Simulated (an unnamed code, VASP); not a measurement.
# CuSi54C54 (start site: Cu_i (void)) in two plane-wave programs, part 2 of 2

Aim: how closely do two programs agree when they are given the same cell, functional and k mesh? Of the first pair: The structure shown is the start of the unnamed-code relaxation below; VASP solves that cell, so the two are compared at the walk's first step.

VASP 6.6.1 and the unnamed code.

So far: Starting point; the unnamed code: relaxation, r2SCAN.

## 3. VASP: single point, r2SCAN, start cell, pair 1

Level of this step: r2SCAN, spin-polarised from a ferromagnetic start; plane waves and PAW (Si, C, Cu) (VASP).

The same cell, functional and mesh now go to VASP, with its own data sets.

Lines of VASP's logs that name or quote its potential files are left out.

File INCAR:

```
SYSTEM = CuSi54C54
PREC = Accurate
ENCUT = 580
EDIFF = 1E-06
NELM = 200
ISMEAR = 0
SIGMA = 0.01
LREAL = Auto
ALGO = Normal
METAGGA = R2SCAN
LASPH = .TRUE.
NELECT = 441
NBANDS = 296
ISPIN = 2
MAGMOM = 0 -0 0 0 0 0 0 0 0 0 0 0 0 0 0 0 0 0 0 0 0 0 0 0 0 0 0 0 0 0 0 0 0 0 0 0 0 0 0 0 0 0 0 0 0 0 0 0 0 0 0 0 0 0 0.01 0.02 0.01 0.01 0.01 0.01 0.01 0.02 0.01 0.01 0.01 0.01 0.01 0.01 0.01 0.01 0.01 0.01 0.01 0.01 0.01 0.01 0.01 0.01 0.01 0.02 0.01 0.01 0.01 0.01 0.01 0.01 0.01 0.01 0.01 0.01 0.01 0.01 0.01 0.01 0.02 0.01 0.02 0.02 0.01 0.02 0.01 0.02 0.02 0.01 0.01 0.01 0.01 0.01 0.04
LMAXMIX = 4
LORBIT = 11
LWAVE = .FALSE.
LCHARG = .FALSE.
ISIF = 2
ISYM = 0
NUPDOWN = 1
GGA_COMPAT = .FALSE.
LMIXTAU = .TRUE.
```

File POSCAR:

```
CuSi54C54
1.0
    9.2359949282      0.0000000000      0.0000000000
   -4.6179974641      7.9986062370      0.0000000000
    0.0000000000      0.0000000000     15.1078644027
Si C Cu
54 54 1
Direct
    0.1109681613      0.2271119425      0.8316631435
    0.2282063108      0.1155616332      0.3326380795
    0.2257674485      0.1168638601      0.6677296493
    0.1074894465      0.2171144508      0.1647081900
    0.9982350841      0.0014227479      0.4968775070
[... 2 atom lines left out ...]
    0.2188259830      0.4446552180      0.3355069165
    0.2265550516      0.4490631109      0.6683566076
[... 1 atom line left out ...]
    0.0009254872      0.3293505046      0.5015464660
[... 2 atom lines left out ...]
    0.2269497448      0.7833362231      0.3320504385
[... 2 atom lines left out ...]
    0.9947610940      0.6653131611      0.4980912457
[... 5 atom lines left out ...]
    0.3330179546      0.0032150601      0.4971390926
[... 2 atom lines left out ...]
    0.5521184483      0.4452573229      0.3306948531
[... 2 atom lines left out ...]
    0.3341770266      0.3354933248      0.5028248068
[... 2 atom lines left out ...]
    0.5516339240      0.7757297729      0.3355621195
[... 2 atom lines left out ...]
    0.3356995612      0.6723908942      0.4984276930
[... 2 atom lines left out ...]
    0.8879117080      0.1090587503      0.3361113037
    0.8938465086      0.1149175210      0.6646556874
[... 1 atom line left out ...]
    0.6665773426      0.9952819280      0.4980526565
[... 2 atom lines left out ...]
    0.8837262115      0.4434125015      0.3313776101
[... 2 atom lines left out ...]
    0.6668730792      0.3387397654      0.5003783989
[... 2 atom lines left out ...]
    0.8908408378      0.7750401528      0.3351604744
[... 2 atom lines left out ...]
    0.6698971014      0.6670268347      0.4969949954
[... 2 atom lines left out ...]
    0.0034609988      0.0062353363      0.3744729135
    0.1151616497      0.2256710665      0.7103624122
    0.2218118227      0.1095288322      0.2111899415
    0.2162195444      0.1070231456      0.5408867052
[... 2 atom lines left out ...]
    0.9985595434      0.3370839769      0.3760701611
[... 1 atom line left out ...]
    0.2168396121      0.4406716490      0.2095442424
    0.2163381595      0.4423066838      0.5405251717
[... 2 atom lines left out ...]
    0.9986797531      0.6670534643      0.3711960109
[... 2 atom lines left out ...]
    0.2228126509      0.7799635105      0.5384430773
[... 2 atom lines left out ...]
    0.3365961273      0.0000026255      0.3717254703
[... 2 atom lines left out ...]
    0.5581334630      0.1101825710      0.5388354557
[... 2 atom lines left out ...]
    0.3274318009      0.3315691411      0.3751820806
[... 1 atom line left out ...]
    0.5553736064      0.4422544247      0.2110457782
    0.5567115286      0.4398243764      0.5422214405
[... 2 atom lines left out ...]
    0.3372459551      0.6678619802      0.3769057524
[... 2 atom lines left out ...]
    0.5594150469      0.7755574929      0.5409444235
[... 2 atom lines left out ...]
    0.6679548349      0.0035024852      0.3770935354
[... 1 atom line left out ...]
    0.8941027398      0.1116114450      0.2092907320
    0.8838956465      0.1066450797      0.5431142868
[... 2 atom lines left out ...]
    0.6665807545      0.3386873812      0.3746217764
[... 2 atom lines left out ...]
    0.8842726907      0.4454301030      0.5424905719
[... 2 atom lines left out ...]
    0.6712511638      0.6712698239      0.3761178846
[... 2 atom lines left out ...]
    0.8888268417      0.7727696322      0.5402269164
[... 1 atom line left out ...]
    0.1086368597      0.2230244804      0.4342762700
```

File KPOINTS:

```
Points of the shifted mesh
1
Reciprocal
 0.2500000000  0.2500000000  0.2500000000 1
```

PAW data sets: Si, C and Cu (PBE family, release 64).

Run with:

```console
$ export OMP_NUM_THREADS=3
$ mpirun -np 1 vasp_std
```

Numbers of over 12 decimals in the logs are rounded to 6 here.

Output:

```text
[banner, memory and clock lines left out]
running    1 mpi-ranks, on    1 nodes
[...]
Offloading initialized ...    1 GPUs detected
[...]
|                                                                             |
|               ----> ADVICE to this user running VASP <----                  |
|                                                                             |
|     You enforced a specific xc type in the INCAR file but a different       |
|     [... a line on the potential file left out ...]
|     I HOPE YOU KNOW WHAT YOU ARE DOING!                                     |
|                                                                             |

 LDA part: xc-table for (None), standard interpolation
 POSCAR, INCAR and KPOINTS ok, starting setup
[...]
entering main loop
       N       E                     dE             d eps       ncg     rms          rms(c)
DAV:   1     0.182666576414E+04    0.18267E+04   -0.21527E+05  1184   0.155E+03
DAV:   2    -0.906572661894E+03   -0.27332E+04   -0.25191E+04  1360   0.303E+02
DAV:   3    -0.121207160395E+04   -0.30550E+03   -0.29612E+03  1472   0.101E+02
DAV:   4    -0.122878619079E+04   -0.16715E+02   -0.16633E+02  1672   0.277E+01
DAV:   5    -0.122916238773E+04   -0.37620E+00   -0.37542E+00  1560   0.379E+00BRMIX: very serious problems
 the old and the new charge density differ
 old charge density:   443.00000 new  441.00000
    0.700E+01
DAV:   6    -0.106642599846E+04    0.16274E+03   -0.30294E+02  1856   0.943E+01    0.413E+01
DAV:   7    -0.106329610340E+04    0.31299E+01   -0.13733E+02  1840   0.128E+02    0.275E+01
DAV:   8    -0.106515731132E+04   -0.18612E+01   -0.32301E+01  2064   0.468E+01    0.124E+01
DAV:   9    -0.106538725910E+04   -0.22995E+00   -0.87652E+00  1952   0.284E+01    0.534E+00
[...]
DAV:  18    -0.106597880537E+04   -0.58165E-06   -0.10014E-05  1784   0.969E-03    0.139E-02
DAV:  19    -0.106597880726E+04   -0.18840E-05   -0.53456E-06  1416   0.912E-03    0.522E-03
DAV:  20    -0.106597880752E+04   -0.25633E-06   -0.28820E-06   936   0.724E-03
   1 F= -.10659788E+04 E0= -.10659788E+04  d E =-.571595E-08  mag=     0.9991
```

Parts of OUTCAR (step 3):

```text
  energy  without entropy=    -1065.9788075096  energy(sigma->0) =    -1065.97880751

 magnetization (x)
# of ion       s       p       d       tot
------------------------------------------
    1       -0.001   0.002   0.000   0.001
    2       -0.000  -0.000   0.000  -0.000
    3       -0.000   0.000   0.000   0.000
    4       -0.000  -0.000   0.000  -0.001
    5       -0.000   0.001   0.000   0.000
    6       -0.001   0.000   0.000  -0.001
[...]
107        0.001   0.010   0.000   0.011
  108        0.002   0.025   0.000   0.026
  109       -0.000  -0.001   0.008   0.007
--------------------------------------------------
tot          0.007   0.598   0.008   0.613
```

The run ends at a pressure of -0.44 GPa, with forces up to 7.5 eV/Å.

## 4. Differences

Known differences besides the potentials themselves: VASP starts from the moments at which the unnamed code ended; VASP keeps PBE cores, the unnamed code makes them for the functional; fixed occupations in the unnamed code, narrow Gaussian smearing in VASP; the cutoff is 500 eV in the unnamed code and 580 eV in VASP (PREC = Accurate, projectors in real space). Total energies have different zeros and are not compared.

Forces on 7 of the 109 atoms, those with the largest forces and the largest differences (eV/Å; atoms numbered as in POSCAR):

| atom | unnamed code x, y, z | VASP x, y, z |
| --- | --- | --- |
| Si5 | 0.241, -5.429, 4.064 | 0.246, -5.476, 4.076 |
| Si8 | 0.112, 2.146, -2.544 | 0.118, 2.135, -2.531 |
| Si11 | -6.147, 2.855, 2.996 | -6.187, 2.882, 3.022 |
| Si29 | 2.998, 1.253, 1.773 | 3.020, 1.266, 1.775 |
| Si38 | -1.867, -0.312, -2.622 | -1.859, -0.314, -2.619 |
| C56 | 0.474, -2.192, -0.989 | 0.472, -2.238, -1.006 |
| Cu109 | 0.962, 0.551, -2.566 | 0.984, 0.563, -2.593 |

The forces differ by 8.0 meV/Å r.m.s., which is 0.8 % of the r.m.s. force of 1.047 eV/Å (both taken over all components). Moments aren't recorded for both runs of this pair, so they may hold unlike magnetic states. The cell carries a charge of +2 e against a uniform background, so its pressure also hangs on how the neutralising background is counted, and in a defect's cell a gap may be the spacing between its levels.

## 5. The unnamed code: relaxation, r2SCAN

This run makes the geometry at which the two programs are then compared.

The structure compared here is the end of the unnamed-code relaxation.

This is the run of step 2 again, met here at its other cell.

## 6. VASP: single point, r2SCAN, relaxed atoms in a fixed cell, pair 2

The same cell, functional and mesh now go to VASP, with its own data sets.

INCAR is that of step 3.

File POSCAR:

```
CuSi54C54
1.0
    9.2359949308     -0.0000000029      0.0000000000
   -4.6179974629      7.9986062407      0.0000000000
    0.0000000000      0.0000000000     15.1078644000
Si C Cu
54 54 1
Direct
    0.1121067878      0.2215870780      0.8336022746
    0.2269467703      0.1057367505      0.3280807473
    0.2223558800      0.1108712962      0.6682892267
    0.1109003444      0.2221677616      0.1653611457
    0.9942155383      0.9911246641      0.5046146933
[... 2 atom lines left out ...]
    0.2275379007      0.4580810714      0.3280452609
    0.2225044521      0.4451414592      0.6683667595
[... 1 atom line left out ...]
    0.9945958392      0.3391510421      0.5048915197
[... 2 atom lines left out ...]
    0.2206304388      0.7784694176      0.3325219483
[... 2 atom lines left out ...]
    0.9993877999      0.6677748053      0.5001611151
[... 2 atom lines left out ...]
    0.5546875783      0.1126551713      0.3325378437
[... 2 atom lines left out ...]
    0.3326940487      0.0005272027      0.5003763058
[... 2 atom lines left out ...]
    0.5583625253      0.4474443576      0.3318974553
[... 2 atom lines left out ...]
    0.3418347867      0.3390005464      0.5048572012
[... 2 atom lines left out ...]
    0.5550057500      0.7784110745      0.3325280821
[... 2 atom lines left out ...]
    0.3328567287      0.6685023182      0.5003905537
[... 2 atom lines left out ...]
    0.8752643140      0.1057357422      0.3280470639
    0.8885571953      0.1110772529      0.6683689728
[... 1 atom line left out ...]
    0.6648095913      0.0005013860      0.5003362035
[... 2 atom lines left out ...]
    0.8860888883      0.4473785243      0.3319351413
[... 2 atom lines left out ...]
    0.6655381289      0.3338910470      0.5002219228
[... 2 atom lines left out ...]
    0.8858988930      0.7748831933      0.3318014953
[... 2 atom lines left out ...]
    0.6655546711      0.6676199990      0.5001305992
[... 2 atom lines left out ...]
    0.9941103994      0.9922128973      0.3732997682
    0.1112789798      0.2223331896      0.7085570393
    0.2222923953      0.1107593921      0.2059251869
    0.2221349969      0.1111168964      0.5429559391
[... 2 atom lines left out ...]
    0.9950472837      0.3383759379      0.3727720688
[... 1 atom line left out ...]
    0.2226256288      0.4455054216      0.2058876399
    0.2225548566      0.4470904621      0.5428765546
[... 2 atom lines left out ...]
    0.9987069081      0.6675462832      0.3746115542
[... 2 atom lines left out ...]
    0.2212201993      0.7785037704      0.5416983981
[... 2 atom lines left out ...]
    0.3335763475      0.9996376167      0.3747293491
[... 2 atom lines left out ...]
    0.5548654450      0.1121280304      0.5416887790
[... 2 atom lines left out ...]
    0.3407893141      0.3388956190      0.3732128739
[... 2 atom lines left out ...]
    0.5594853387      0.4476310449      0.5436768850
[... 2 atom lines left out ...]
    0.3338988549      0.6708724543      0.3747050135
[... 2 atom lines left out ...]
    0.5549842247      0.7784907601      0.5416830964
[... 2 atom lines left out ...]
    0.6624073357      0.9995339991      0.3746333163
[... 1 atom line left out ...]
    0.8876477252      0.1105389178      0.2058909672
    0.8865626423      0.1110461791      0.5426917537
[... 2 atom lines left out ...]
    0.6657570729      0.3346594305      0.3745765617
[... 2 atom lines left out ...]
    0.8858809681      0.4474762853      0.5436128628
[... 2 atom lines left out ...]
    0.6657460235      0.6675808828      0.3745465742
[... 2 atom lines left out ...]
    0.8855721431      0.7737060095      0.5437305711
[... 1 atom line left out ...]
    0.1099057474      0.2233682963      0.4148348349
```

KPOINTS is that of step 3.

Output:

```text
[banner, memory and clock lines left out]
running    1 mpi-ranks, on    1 nodes
[...]
Offloading initialized ...    1 GPUs detected
[...]
[... a notice as in an earlier step ...]

 LDA part: xc-table for (None), standard interpolation
 POSCAR, INCAR and KPOINTS ok, starting setup
[...]
entering main loop
       N       E                     dE             d eps       ncg     rms          rms(c)
DAV:   1     0.183111405851E+04    0.18311E+04   -0.21507E+05  1184   0.154E+03
DAV:   2    -0.935170108926E+03   -0.27663E+04   -0.25406E+04  1400   0.303E+02
DAV:   3    -0.121835390260E+04   -0.28318E+03   -0.27487E+03  1456   0.984E+01
DAV:   4    -0.123448871058E+04   -0.16135E+02   -0.16057E+02  1712   0.274E+01
DAV:   5    -0.123480479979E+04   -0.31609E+00   -0.31539E+00  1528   0.350E+00BRMIX: very serious problems
 the old and the new charge density differ
 old charge density:   443.00000 new  441.00000
    0.704E+01
DAV:   6    -0.107420388960E+04    0.16060E+03   -0.32739E+02  1840   0.897E+01    0.421E+01
DAV:   7    -0.106804444973E+04    0.61594E+01   -0.14864E+02  1808   0.116E+02    0.275E+01
DAV:   8    -0.107050600532E+04   -0.24616E+01   -0.27570E+01  2096   0.406E+01    0.128E+01
DAV:   9    -0.107059766236E+04   -0.91657E-01   -0.86698E+00  1992   0.342E+01    0.614E+00
[...]
DAV:  16    -0.107118446085E+04   -0.37096E-04   -0.17799E-04  1784   0.580E-02    0.355E-02
DAV:  17    -0.107118446860E+04   -0.77492E-05   -0.34140E-05  1784   0.175E-02    0.147E-02
DAV:  18    -0.107118446925E+04   -0.64770E-06   -0.47552E-06  1264   0.976E-03
   1 F= -.10711845E+04 E0= -.10711845E+04  d E =-.487985E-19  mag=     0.9981
```

From OUTCAR (step 6):

```text
  energy  without entropy=    -1071.1844692512  energy(sigma->0) =    -1071.18446925

 magnetization (x)
# of ion       s       p       d       tot
------------------------------------------
    1       -0.000   0.000   0.000  -0.000
    2       -0.001  -0.000   0.000  -0.001
    3       -0.000   0.000   0.000  -0.000
    4       -0.000   0.000   0.000  -0.000
    5       -0.000  -0.000   0.000  -0.001
    6       -0.000   0.001   0.000   0.000
[...]
107        0.000   0.008   0.000   0.008
  108        0.001   0.010   0.000   0.011
  109       -0.001   0.000   0.039   0.038
--------------------------------------------------
tot          0.007   0.582   0.039   0.627
```

The run ends at a pressure of -1.77 GPa, with forces up to 0.051 eV/Å.

## 7. Comparison

The two programs side by side:

| quantity | unnamed code | VASP | difference |
| --- | --- | --- | --- |
| total moment, fixed by the input (μB) | 1.00 | 1.00 | 0.00 |

The largest component of a force difference here is 42 meV/Å. The cell carries a charge of +2 e against a uniform background, so its pressure also hangs on how the neutralising background is counted, and in a defect's cell a gap may be the spacing between its levels.

## 8. What came out

```
r.m.s. force difference (single point, r2SCAN, start cell, pair 1)                                           : 0.76 % of the r.m.s. force
difference in total moment, fixed by the input (single point, r2SCAN, relaxed atoms in a fixed cell, pair 2) : 0.0019 μB
```

In words: The r.m.s. force difference is 0.76 % of the r.m.s. force (single point, r2SCAN, start cell, pair 1), within the 3 % picked in this series as the mark of a large difference. The data sets hold unlike numbers of valence electrons (449 in the unnamed code and 441 in VASP), so part of the differences may come from the potentials. Such differences can come from data sets, numerical settings and the points named under the comparisons, not from the functional's error against experiment.

[Lines on the potential files, build, host, timing and source positions are cut from VASP's logs without a mark.]

[Logs are printed without paths, hosts, clocks, repeated set-up lines and the standing remarks that a program may print on its own settings, such as how far it seeks lower states.]

[Hosts, paths, dates, database ids (printed as entryN), source tags and the programs' standing remarks are cut or masked in the printed files.]

[VASP runs that did not converge can be left out without a line of their own.]
